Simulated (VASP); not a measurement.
# HgTe (Cm) in VASP: single point with PBEsol

Aim: the single point of HgTe with PBEsol.

Program: VASP 6.6.1. These are calculated values, not measurements. Logs are shortened: lines on timing, memory, paths and dates and some standing lists are left out, and cuts for length are marked.

### Step 1. The cell of the first run

Symmetry: Cm, No. 8, monoclinic system. The conventional cell has a = 7.686 Å, b = 4.604 Å, c = 4.604 Å, α = 90.00°, β = 122.09°, γ = 90.00°. Hg (site symmetry m) has 4 Te at 2.81 to 2.84 Å within 3.7 Å. Within 3.7 Å of Te (site symmetry m) lie 4 Hg at 2.81 to 2.84 Å.

### Step 2. Single point, PBEsol (shear of c along a, cell held: +8.0 %, then relaxed in part)

Input file INCAR:

```
ALGO = Normal
EDIFF = 1E-7
ENCUT = 520
GGA = PS
ISIF = 2
ISMEAR = 0
LASPH = True
LCHARG = True
LELF = True
LREAL = False
LVHAR = True
LWAVE = False
NBANDS = 26
NELM = 100
PREC = Accurate
SIGMA = 0.1
```

Input file KPOINTS:

```
k-points
0
Gamma
  12 12 8
```

Input file POSCAR:

```
HgTe
1.0
    3.2556397148      3.2556397148      0.0000000000
   -3.2556397148      3.2556397148      0.0000000000
    0.3683335871      0.3683335871      6.5112794296
Hg Te
2 2
Direct
   -0.0121754465      0.0000000000      0.0004591843
    0.4878245535      0.5000000000      0.5004591843
    0.5121754465      0.0000000000      0.7495408157
    0.0121754465      0.5000000000      0.2495408157
```

Potentials or basis: VASP PAW PBE potentials, release 64 (Hg, Te).

The run is started by

```bash
$ cat potpaw_PBE.64/Hg/POTCAR potpaw_PBE.64/Te/POTCAR > POTCAR
$ mpirun -np 1 vasp_std > vasp.out
```

OUTCAR:

```text
EDIFF = 1E-7
   ENCUT = 520
   GGA = PS
   ISIF = 2
   ISMEAR = 0
   LASPH = True
   LREAL = False
   NELM = 100
   PREC = Accurate

 ion  position               nearest neighbor table
   1  0.988  0.000  0.000-   3 2.81   4 2.83   4 2.83   3 2.84
   2  0.488  0.500  0.500-   4 2.81   3 2.83   3 2.83   4 2.84
   3  0.512  0.000  0.750-   1 2.81   2 2.83   2 2.83   1 2.84
   4  0.012  0.500  0.250-   2 2.81   1 2.83   1 2.83   2 2.84

  LATTYP: Found a simple monoclinic cell.
 ALAT       =     4.6041698389
 B/A-ratio  =     1.0000000000
 C/A-ratio  =     1.4187318281
 COS(beta)  =    -0.0797452223

  Lattice vectors:

 A1 = (   3.2556397148,   3.2556397148,   0.0000000000)
 A2 = (   3.2556397148,  -3.2556397148,   0.0000000000)
 A3 = (  -0.3683335871,  -0.3683335871,  -6.5112794296)

Analysis of symmetry for initial positions (statically):
=====================================================================
 Subroutine PRICEL returns following result:

  LATTYP: Found a base centered monoclinic cell.
 ALAT       =     7.6856901551
 B/A-ratio  =     0.5990574361
 C/A-ratio  =     0.5990574361
 COS(beta)  =    -0.5312818240

  Lattice vectors:

 A1 = (  -3.0714729213,   0.1841667936,   3.2556397148)
 A2 = (   0.1841667935,  -3.0714729212,   3.2556397148)
 A3 = (   3.2556397148,   3.2556397148,  -0.0000000000)

   2 primitive cells build up your supercell.

 Routine SETGRP: Setting up the symmetry group for a
 simple monoclinic supercell.

 Subroutine GETGRP returns: Found  2 space group operations
 (whereof  2 operations were pure point group operations)
 out of a pool of  4 trial point group operations.

The static configuration has the point symmetry C_1h.

Analysis of symmetry for dynamics (positions and initial velocities):
=====================================================================
 Subroutine PRICEL returns following result:

  LATTYP: Found a base centered monoclinic cell.
 ALAT       =     7.6856901551
 B/A-ratio  =     0.5990574361
 C/A-ratio  =     0.5990574361
 COS(beta)  =    -0.5312818240

  Lattice vectors:

 A1 = (  -3.0714729213,   0.1841667936,   3.2556397148)
 A2 = (   0.1841667935,  -3.0714729212,   3.2556397148)
 A3 = (   3.2556397148,   3.2556397148,  -0.0000000000)

   2 primitive cells build up your supercell.

 Routine SETGRP: Setting up the symmetry group for a
 simple monoclinic supercell.

 Subroutine GETGRP returns: Found  2 space group operations
 (whereof  2 operations were pure point group operations)
 out of a pool of  4 trial point group operations.

The dynamic configuration has the point symmetry C_1h.

 Subroutine INISYM returns: Found  2 space group operations
 (whereof  2 operations are pure point group operations),
 and found     2 'primitive' translations

----------------------------------------------------------------------------------------

                                     Primitive cell

  volume of cell :      69.0143

  direct lattice vectors                    reciprocal lattice vectors
    -3.071472921  0.184166794  3.255639715    -0.153579648  0.153579648  0.153579648
     0.184166794 -3.071472921  3.255639715     0.153579648 -0.153579648  0.153579648
     3.255639715  3.255639715 -0.000000000     0.153579648  0.153579648  0.136204094

  length of vectors
     4.479626465  4.479626465  4.604169839     0.266007753  0.266007753  0.256368819

  position of ions in fractional coordinates (direct lattice)
     0.000459184  0.000459184  0.988283738
     0.749540816  0.749540816  0.261716262

  ion indices of the primitive-cell ions
   primitive index   ion index
                 1           1
                 2           3

----------------------------------------------------------------------------------------

 KPOINTS: k-points

Automatic generation of k-mesh.
 Grid dimensions read from file:
 generate k-points for:   12   12    8

 Generating k-lattice:

  Cartesian coordinates                     Fractional coordinates (reciprocal lattice)
     0.012798304  0.012798304 -0.001447963     0.083333333  0.000000000 -0.000000000
    -0.012798304  0.012798304  0.000000000     0.000000000  0.083333333  0.000000000
     0.000000000  0.000000000  0.019197456     0.000000000  0.000000000  0.125000000

  Length of vectors
     0.018157361  0.018099535  0.019197456

  Shift w.r.t. Gamma in fractional coordinates (k-lattice)
     0.000000000  0.000000000  0.000000000

 Subroutine IBZKPT returns following result:
 ===========================================

 Found    350 irreducible k-points:

 Following reciprocal coordinates:
            Coordinates               Weight
  0.000000  0.000000  0.000000      1.000000
  0.083333  0.000000  0.000000      2.000000
  0.166667  0.000000  0.000000      2.000000
  0.250000  0.000000  0.000000      2.000000
  0.333333  0.000000  0.000000      2.000000
  0.416667  0.000000  0.000000      2.000000
[... 16 lines left out ...]
  0.083333  0.250000  0.000000      4.000000
  0.166667  0.250000 -0.000000      4.000000
 [... further k-points ...]
   k-points           NKPTS =    350   k-points in BZ     NKDIM =    350   number of bands    NBANDS=     26
   number of dos      NEDOS =    301   number of ions     NIONS =      4
   total plane-waves  NPLWV =  64800
   dimension x,y,z NGX =    36 NGY =   36 NGZ =   50
   dimension x,y,z NGXF=    72 NGYF=   72 NGZF=  100
   ions per type =               2   2
   NGX,Y,Z   is equivalent  to a cutoff of  13.00, 13.00, 12.73 a.u.
   NGXF,Y,Z  is equivalent  to a cutoff of  26.00, 26.00, 25.45 a.u.
 SYSTEM =  unknown system
   PREC   = accura    normal or accurate (medium, high low for compatibility)
   ISTART =      0    job   : 0-new  1-cont  2-samecut
   ICHARG =      2    charge: 1-file 2-atom 10-const
   ISPIN  =      1    spin polarized calculation?
   LNONCOLLINEAR =      F non collinear calculations
   LSORBIT =      F    spin-orbit coupling
   LASPH  =      T    aspherical Exc in radial PAW
   ENCUT  =  520.0 eV  38.22 Ry    6.18 a.u.   8.56  8.56 12.15*2*pi/ulx,y,z
   NELM   =    100;   NELMIN=  2; NELMDL= -5     # of ELM steps
   EDIFF  = 0.1E-06   stopping-criterion for ELM
   LREAL  =      F    real-space projection
   EDIFFG = 0.1E-05   stopping-criterion for IOM
   NSW    =      0    number of steps for IOM
   IBRION =     -1    ionic relax: 0-MD 1-quasi-New 2-CG
   NFREE  =      0    steps in history (QN), initial steepest desc. (CG)
   ISIF   =      2    stress and relaxation
   ISYM   =      2    0-nonsym 1-usesym 2-fastsym
   POTIM  = 0.5000    time-step for ionic-motion
   TEBEG  =    0.0;   TEEND  =   0.0 temperature during run
   PSTRESS=    0.0 pullay stress
   NELECT =      36.0000    total number of electrons
   NUPDOWN=      -1.0000    fix difference up-down
   EMIN   =  10.00;   EMAX   =-10.00  energy-range for DOS
   EFERMI =   0.00;   METHOD = LEGACY
   ISMEAR =     0;   SIGMA  =   0.10  broadening in eV -4-tet -1-fermi 0-gaus
   EFERMI_NEDOS =   21; number of points for ismear=-14 and -15
   IALGO  =     38    algorithm
   IMIX   =      4    mixing-type and parameters
     AMIX     =   0.40;   BMIX     =  1.00
     AMIX_MAG =   1.60;   BMIX_MAG =  1.00
  volume/ion in A,a.u.               =      34.51       232.87
  Fermi-wavevector in a.u.,A,eV,Ry     =   1.045970  1.976597 14.885505  1.094054
  Thomas-Fermi vector in A             =   2.180789
   LORBIT       =      0    0 simple, 1 ext, 2 COOP (PROOUT), +10 PAW based schemes
   GGA     = PS    functional components
   LHFCALC =     F    Hartree Fock is set to
   AEXX    =    0.0000 exact exchange contribution
   IVDW    =     0    specifies the selected vdW correction
   LEPSILON=     F    determine dielectric tensor
   LRPA    =     F    only Hartree local field effects (RPA)
 non-spin polarized calculation
 Gauss-broadening in eV      SIGMA  =   0.10
  energy-cutoff  :      520.00
  volume of cell :      138.03
 maximum number of plane-waves:      3743
 NGX is ok and might be reduce to    36
   NGX = 17   NGY = 17   NGZ = 25

 number of electron      35.9999997 magnetization

 Free energy of the ion-electron system (eV)
  ---------------------------------------------------
  ext. energy  EPLUGINS =         0.00000000
  ---------------------------------------------------
  free energy    TOTEN  =        -8.69721123 eV

  energy without entropy =       -8.69692939  energy(sigma->0) =       -8.69707031

 E-fermi :   2.8614     XC(G=0):  -8.8448

 val. band max:        2.7844858386   @ k =   0.0000   0.0833   0.0000
 cond. band min:       2.8810831282   @ k =   0.0000   0.0000   0.0000
 fundamental gap:      0.0965972896
 Fermi energy:         2.8613900255

 k-point     1 :       0.0000    0.0000    0.0000
  band No.  band energies     occupation
      1      -9.1332      2.00000
      2      -8.3777      2.00000
      3      -4.5140      2.00000
      4      -4.4811      2.00000
      5      -4.4477      2.00000
      6      -4.3156      2.00000
[... 18 lines left out ...]
     25       9.0979      0.00000
     26      10.3236      0.00000

 k-point     2 :       0.0833    0.0000    0.0000
  band No.  band energies     occupation
      1      -9.1104      2.00000
      2      -8.3784      2.00000
      3      -4.5060      2.00000
      4      -4.4761      2.00000
      5      -4.4410      2.00000
      6      -4.3095      2.00000
[... 18 lines left out ...]
     25       9.4722      0.00000
     26      10.0752      0.00000

 k-point     3 :       0.1667    0.0000    0.0000
  band No.  band energies     occupation
      1      -9.0446      2.00000
      2      -8.3828      2.00000
      3      -4.4818      2.00000
      4      -4.4613      2.00000
      5      -4.4200      2.00000
      6      -4.3030      2.00000
[... 572 lines left out ...]
 k-point    23 :       0.0833    0.2500    0.0000
  band No.  band energies     occupation
      1      -8.9254      2.00000
      2      -8.3949      2.00000
      3      -4.4656      2.00000
      4      -4.3952      2.00000
      5      -4.3804      2.00000
      6      -4.3023      2.00000
[... 18 lines left out ...]
     25       8.8252      0.00000
     26       9.7619      0.00000

 k-point    24 :       0.1667    0.2500   -0.0000
  band No.  band energies     occupation
      1      -8.8670      2.00000
      2      -8.3873      2.00000
      3      -4.4518      2.00000
      4      -4.3744      2.00000
      5      -4.3568      2.00000
      6      -4.2889      2.00000
[... 18 lines left out ...]
     25       8.4728      0.00000
     26       9.2665      0.00000

 [... further k-points ...]
[... 5 lines left out ...]
  --------------------------------------------------------------------------------------
  -------------------------------------------------------------------------------------
  Total       -0.0644633     -0.0644633      0.0633903     -0.0928927     -1.0173879     -1.0173879
  in kB       -0.7482630     -0.7482630      0.7358079     -1.0782591    -11.8094081    -11.8094084
  external PRESSURE =      -0.2535727 kB  Pullay stress =       0.0000000 kB

 VOLUME and BASIS-vectors are now :
 -----------------------------------------------------------------------------
  energy-cutoff  :      520.00
  volume of cell :      138.03
      direct lattice vectors                 reciprocal lattice vectors
     3.255639715  3.255639715  0.000000000     0.153579648  0.153579648 -0.017375554
    -3.255639715  3.255639715  0.000000000    -0.153579648  0.153579648  0.000000000
     0.368333587  0.368333587  6.511279430     0.000000000  0.000000000  0.153579648

 POSITION                                       TOTAL-FORCE (eV/Angst)
 -----------------------------------------------------------------------------------
      3.21617      3.21617      0.00299        -0.000993     -0.000993     -0.000168
      0.14470      3.40034      3.25863        -0.000993     -0.000993     -0.000168
      1.94354      1.94354      4.88047         0.000993      0.000993      0.000168
     -1.49627      1.75937      1.62483         0.000993      0.000993      0.000168
 -----------------------------------------------------------------------------------
    total drift:                               -0.000343     -0.000343      0.000101

  FREE ENERGIE OF THE ION-ELECTRON SYSTEM (eV)
  ---------------------------------------------------
  free  energy   TOTEN  =        -8.6972112308 eV

  energy  without entropy=       -8.6969293917  energy(sigma->0) =       -8.69707031
```

Run time: 25 min. Hardware: 1 thread of AMD EPYC 7R43 (Zen 3), shared host; peak memory 1.1 GiB.

What came out:

```yaml
Free_energy: -8.6972 eV
Pressure: 0.0 GPa
Band_gap_on_the_k_mesh: 0.10 eV
```

Caveat: the cell differs from its parent crystal (shear of c along a, cell held: +8.0 %, then relaxed in part); the PAW data sets were made with another functional, which shifts forces and pressure a little; spin-orbit coupling is left out, which moves the levels of the heavy elements. A k mesh can miss the band edges.
